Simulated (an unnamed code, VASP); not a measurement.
# Cross-check of BAs between VASP and the unnamed code, part 2 of 2

One calculation is typed for both programs; each brings its own data sets. How far apart do they land? The cell is taken from a series of runs on this material, whose earlier steps may have relaxed, scaled, displaced or heated it; both programs get it as it stands.

VASP 6.6.1 and the unnamed code.

So far: The starting structure; VASP: zone-centre phonons, PBE.

## 3. The unnamed code: zone-centre phonons, PBE

Level of this step: the unnamed code beside VASP: Kohn-Sham DFT, plane waves, PBE (unnamed code).

The unnamed code runs on its PAW soft_1 files.

The same cell, functional and mesh now go to the unnamed code, which takes its cutoff from its data sets.

File input.yaml:

```yaml
crystal:
  lattice:
    - [0.0, 2.3325240911, 2.4389572537]
    - [2.3325240911, 0.0, 2.4389572537]
    - [2.3325240911, 2.3325240911, 0.0]
  atoms:
    - { symbol: B, position: [0.0, 0.0, 0.0] }
    - { symbol: As, position: [0.75, 0.75, 0.75] }
kpoints:
  mp_grid: { grid: [12, 12, 12] }
hamiltonian:
  xc: pbe
  pseudopotentials: { kind: paw, paw: { folder: soft_1 } }
scf:
  occupations: { method: fixed }
output:
  eigenvalues: true
phonons:
  method: dfpt
  dielectric: true
  rigid_motions: translations
```

Launch:

```sh
dft run input.yaml --threads 4 --pin off --max-ram 10240MiB --backend cpu --events-out ev --progress --plain --runs-dir out
```

Numbers of over 12 decimals in the logs are rounded to 6 here.

What it wrote:

```text
Engine: dft, aarch64-unknown-linux-gnu
Pseudopotentials: kind: paw
Pseudopotential: B, paw, valence charge 3, recommended cutoff 420 eV (normal), soft_1/B.paw
Pseudopotential: As, paw, valence charge 15, recommended cutoff 420 eV (normal), soft_1/As.paw
Functional definition: PBE
  parameter kappa = 0.804
  parameter beta = 0.066725
  exchange = pbe_x(kappa = kappa, mu = beta*pi^2/3)
  correlation = pbe_c(beta = beta)
Crystal: 2 atoms, lattice volume = 26.539 Å³
Basis set: ecut = 420 eV, 533 PW (Γ), exchange–correlation on 48×48×48 points (8 copies of the dense FFT grid, shifted against one another)
Bands: 13, of which v1, the nominal top of the filled ones, is band 9 counted from 1 (8 counted from 0)
Symmetry: 8 space group operations
k-points: 868 of 1728 (irreducible under 1 space group operation, time reversal used)
Non-local potential: B, projectors of the file, l = 0: 2, l = 1: 2, l = 2: 1
Non-local potential: As, projectors of the file, l = 0: 2, l = 1: 2, l = 2: 3, l = 3: 1
PAW form: soft (Blöchl's): semilocal exchange-correlation on the pseudo side does not see the compensation charge
PAW one-centre angular grid: B, 110 points (default); XC on 64 Gauss nodes
PAW one-centre angular grid: As, 590 points (default); XC on 64 Gauss nodes
Initial density: superposition of atomic densities (chi_scale 0.1, normalization cell, long waves kept (reshape's long-wave potential 0.00 eV rms))
Initial wavefunctions: pseudopotential atomic-orbital guess
Functional: x = pbe(κ = 0.804, μ = 0.219515), c = pbe(β = 0.066725)
SCF iter   1: F=—  HF=-5012.744903 eV  |F-HF|=—  |Δ(HF+E_count)|=         —  Δρ=8.15e-2  dr2=2.27e0  ethr=3.10e-3  ⟨swp⟩=4.3  Hψ=57493  notcnv=0  defer=1098
preconditioner: auto → none  [insulator: Δε(μ)=1.428 eV  Ē_g=12.655 eV  n_scr=8 (ndim 8)  ℏωp=20.4 eV  f_vac=0.000  ε∞_Penn≈3.6]
SCF iter   2: F=—  HF=-5012.092009 eV  |F-HF|=—  |Δ(HF+E_count)|=   6.53e-1  Δρ=2.61e-2  dr2=1.53e-1  ethr=3.10e-3  ⟨swp⟩=2.5  Hψ=24678  notcnv=0  defer=1451
SCF iter   3: F=—  HF=-5012.062423 eV  |F-HF|=—  |Δ(HF+E_count)|=   2.96e-2  Δρ=1.13e-2  dr2=2.26e-2  ethr=8.53e-4  ⟨swp⟩=2.6  Hψ=18555  notcnv=0  defer=1701
SCF iter   4: F=—  HF=-5012.062505 eV  |F-HF|=—  |Δ(HF+E_count)|=   8.20e-5  Δρ=4.80e-3  dr2=4.81e-3  ethr=1.25e-4  ⟨swp⟩=2.9  Hψ=17877  notcnv=0  defer=1722
SCF iter   5: F=—  HF=-5012.061675 eV  |F-HF|=—  |Δ(HF+E_count)|=   8.31e-4  Δρ=1.11e-3  dr2=2.47e-4  ethr=2.67e-5  ⟨swp⟩=3.0  Hψ=20819  notcnv=0  defer=1734
SCF iter   6: F=—  HF=-5012.061686 eV  |F-HF|=—  |Δ(HF+E_count)|=   1.12e-5  Δρ=1.38e-4  dr2=3.72e-6  ethr=1.37e-6  ⟨swp⟩=3.0  Hψ=20832  notcnv=0  defer=1734
SCF iter   7: F=—  HF=-5012.061688 eV  |F-HF|=—  |Δ(HF+E_count)|=   2.38e-6  Δρ=7.96e-6  dr2=1.29e-8  ethr=2.07e-8  ⟨swp⟩=2.0  Hψ=14756  notcnv=0
SCF iter   8: F=—  HF=-5012.061688 eV  |F-HF|=—  |Δ(HF+E_count)|=   1.21e-7  Δρ=4.82e-7  dr2=5.29e-11  ethr=1.00e-12  ⟨swp⟩=5.8  Hψ=73488  notcnv=0
SCF iter   9: F=-5012.061688 eV  HF=-5012.061688 eV  |F-HF|=2.73e-12  |Δ(HF+E_count)|=  8.19e-12  Δρ=7.51e-8  dr2=1.12e-12  ethr=1.00e-12  ⟨swp⟩=6.0  Hψ=49102  notcnv=0
SCF 1 converged in 9 iterations: F = -5012.061688 eV  dr2 = 1.12e-12
  greatest PAW one-centre occupation: 0.999 electrons in one spin orbital (limit 2), on the As atom at site 1 (counted from 0), in its partial waves of l = 2
NSCF: frozen V_eff on 15 k-points
DFPT response loops at Γ: preconditioner auto → none (the input reference at scf.mixing.eps_inf says where Resta's filter doesn't serve); β = 0.50; Broyden in place of MSR1
── the response to a field inside a basis, on 12×12×12 k-points: an SCF that follows is theirs, and a resumed run solves both again ──
Bands: 10, of which v1, the nominal top of the filled ones, is band 9 counted from 1 (8 counted from 0)
k-points: 468 of 1728 (irreducible under 2 space group operations, time reversal used)
Initial density: handed on by an earlier stage of this run
Initial wavefunctions: pseudopotential atomic-orbital guess (no wavefunctions were taken with the density)
Eigensolver: Dense (468 Hₖ)
SCF iter   1: F=—  HF=-5012.061346 eV  |F-HF|=—  |Δ(HF+E_count)|=         —  Δρ=1.24e-4  dr2=9.22e-7  ethr=1.00e-1
preconditioner: auto → none  [insulator: Δε(μ)=0.974 eV  Ē_g=9.820 eV  n_scr=8 (ndim 8)  ℏωp=20.4 eV  f_vac=0.001  ε∞_Penn≈5.3]
SCF iter   2: F=—  HF=-5012.061347 eV  |F-HF|=—  |Δ(HF+E_count)|=   1.10e-6  Δρ=6.69e-5  dr2=3.04e-7  ethr=5.12e-9
SCF iter   3: F=-5012.061348 eV  HF=-5012.061348 eV  |F-HF|=2.10e-8  |Δ(HF+E_count)|=   4.65e-7  Δρ=1.28e-5  dr2=2.44e-8  ethr=1.69e-9
SCF 1 converged in 3 iterations: F = -5012.061348 eV  dr2 = 2.44e-8
DFPT response loops at Γ: mixed as the last ones told, above
SCF converged after 9 iterations
Free energy (F): -5012.061688 eV
Harris-Foulkes:  -5012.061688 eV  (|F-HF|=2.73e-12)
Internal energy: -5012.061688 eV  (E = F + TS)
E sigma→0 (E₀):  -5012.061688 eV
Fermi energy:    11.273335 eV
--- Per-component energies (eV) ---
  E_band       = -211.760862
  E_kinetic    = 148.084506
  E_local      = -1930.617921  (includes V_loc(G=0)·N_el)
  E_nonlocal   = -384.188500
  E_hartree    = 1092.183764
  E_xc         = -103.802960
  E_vxc        = -113.232603  (∫ρ·V_xc dr)
  E_paw        = -2092.435476  (= ΣΔE_a)
  E_vpaw       = -116.173841  (= ΣTr[D̂ρ^β])
  E_aug_tail   = -0.000003  (compensation charges beyond the density's cutoff)
  E_ewald      = -1741.285098
  E_smearing   = -0.000000  (= −TS)
  E_closure    = -0.000000  (closes the sum)
  Σ components = -5012.061688   (vs F -5012.061688, Δ=0.00e0)
--- Band table (eV; the first three rows and the last of 868) ---
  k-point 0: bands = [... 5 lower, -4.5259, 10.8099, 11.2733, 11.2733, 14.3493, 14.3493, 14.6355, 16.0995]
  k-point 1: bands = [... 5 lower, -4.4089, 10.0256, 10.7766, 11.0564, 14.5155, 14.6541, 14.9297, 16.6923]
  k-point 2: bands = [... 5 lower, -4.0615, 8.1153, 10.2401, 10.6064, 14.4603, 15.3023, 15.4569, 17.9908]
  k-point 867: bands = [... 5 lower, -1.5568, 2.1483, 8.9756, 9.5354, 13.8279, 15.8955, 16.1398, 20.0765]
--- Phonons (Γ-DFPT): 4 representative perturbations + reference, on 868 of 1728 k-points (Σ response iterations 12) ---
  k mesh reduced under 1 symmetry operation, with k and −k counted as one. Each operation leaves every solved perturbation unchanged. A smaller set is not considered because the run solves the response to a homogeneous field
  ASR residual: 5.400e-5 → 0.000e0 eV/Å²; symmetrization residual: 4.507e-7 eV/Å²
  ASR residual per site (eV/Å²): 5.40e-5 2.45e-6
  Γ frequencies (cm⁻¹): 0.00 0.00 0.00 707.26 707.94 707.94
  ε∞ (high-frequency dielectric tensor):
        9.458942     0.000000    -0.000000
        0.000000     9.458942     0.000000
       -0.000000     0.000000    10.259526
  ε⁰ (static dielectric tensor: ions relaxed, cell fixed):
        9.595942     0.000000    -0.000000
        0.000000     9.595942     0.000000
       -0.000000     0.000000    10.369597
  ε⁰ − ε∞ (ionic part):
        0.137000    -0.000000     0.000000
       -0.000000     0.137000     0.000000
        0.000000     0.000000     0.110071
  softest optical mode at Γ: 707.26 cm⁻¹; the repairs (sum rule, projections) moved no ω² at Γ by more than (1.19 cm⁻¹)²
  Born effective charges Z* (e; rows j = field, columns β = displacement):
    site 0:
        -0.59148    0.00000   -0.00000
         0.00000   -0.59148   -0.00000
        -0.00000   -0.00000   -0.52965
    site 1:
         0.59148   -0.00000    0.00000
         0.00000    0.59148    0.00000
         0.00000    0.00000    0.52965
  Z* charge neutrality: 4.902e-4 e pre-enforcement
  solved inside a basis spanned on kpoints, on 12×12×12 k-points, its susceptibility summed on 16×16×16: ε∞ is read to err by 2.9e-2, Z* by 1.6e-2 e (field_mesh: kpoints solves on kpoints); Z* is corrected for what the basis lacks
  optical modes at Γ without the LO–TO term, one row a degenerate level:
      ω (cm⁻¹)  modes    IR ((D/Å)²/amu)
        707.26      1             0.6851
        707.94      2             1.7087
  optical modes at Γ + LO–TO along q̂ = [1.0000, 0.0000, 0.0000]:
      ω (cm⁻¹)  modes    IR ((D/Å)²/amu)
        707.26      1             0.6851
        707.94      1             0.8544
        713.05      1             0.8544
  optical modes at Γ + LO–TO along q̂ = [0.0000, 1.0000, 0.0000]:
      ω (cm⁻¹)  modes    IR ((D/Å)²/amu)
        707.26      1             0.6851
        707.94      1             0.8544
        713.05      1             0.8544
  optical modes at Γ + LO–TO along q̂ = [0.0000, 0.0000, 1.0000]:
      ω (cm⁻¹)  modes    IR ((D/Å)²/amu)
        707.94      2             1.7087
        711.04      1             0.6851
```

Wall time 64 s (4 threads of Arm Neoverse V2, shared host); peak memory 1.4 GiB.

Reading the cycles: dr2 is the Hartree energy of the density residual (eV), the measure of convergence; HF is the Harris–Foulkes estimate of the energy, which meets the free energy F at convergence.

## 4. Differences

Known differences besides the potentials themselves: fixed occupations in the unnamed code, narrow Gaussian smearing in VASP; VASP's response is taken on the typed mesh, the unnamed code refines its own for the field response alone; the data sets hold 18 valence electrons in the unnamed code (on its PAW soft_1 files) and 8 in VASP; the cutoff is 420 eV in the unnamed code and 500 eV in VASP. Total energies have different zeros and are not compared.

Both answers:

```tsv
quantity	unnamed code	VASP	difference
ε∞ xx	9.46	9.48	-0.17 %
ε∞ yy	9.46	9.48	-0.17 %
ε∞ zz	10.26	10.27	-0.10 %
Born charge of B1 (mean of the diagonal) (e)	-0.57	-0.60	+0.03
Born charge of As2 (mean of the diagonal) (e)	0.57	0.60	-0.03
optical mode 1 (cm⁻¹)	707.3	712.7	-0.76 %
optical mode 2 to 3 (cm⁻¹)	707.9	712.8	-0.68 %
```

Modes are paired by rising frequency, not by their patterns, so a pair may set unlike modes beside each other; they are those without the splitting of longitudinal modes.

## 5. Outcome

* r.m.s. difference of the optical zone-centre modes, each program's sorted by frequency (zone-centre phonons, PBE): 5.0 cm⁻¹
* difference in optical mode 1 (zone-centre phonons, PBE): -0.8 %

**Reading.** The r.m.s. difference of the optical zone-centre modes, each program's sorted by frequency is 5.0 cm⁻¹ (zone-centre phonons, PBE). The data sets hold unlike numbers of valence electrons (18 in the unnamed code and 8 in VASP), so part of the differences may come from the potentials. Among the rows given in per cent, the largest difference of the zone-centre phonons, PBE pair is in optical mode 1, -0.8 %. Such differences can come from data sets, numerical settings and the points named under the comparisons, not from the functional's error against experiment.

[Lines on the potential files, build, host, timing and source positions are cut from VASP's logs without a mark.]

[Logs are printed without paths, hosts, clocks, repeated set-up lines and the standing remarks that a program may print on its own settings, such as how far it seeks lower states.]

[Hosts, paths, dates, database ids (printed as entryN), source tags and the programs' standing remarks are cut or masked in the printed files.]

[VASP runs that did not converge can be left out without a line of their own.]
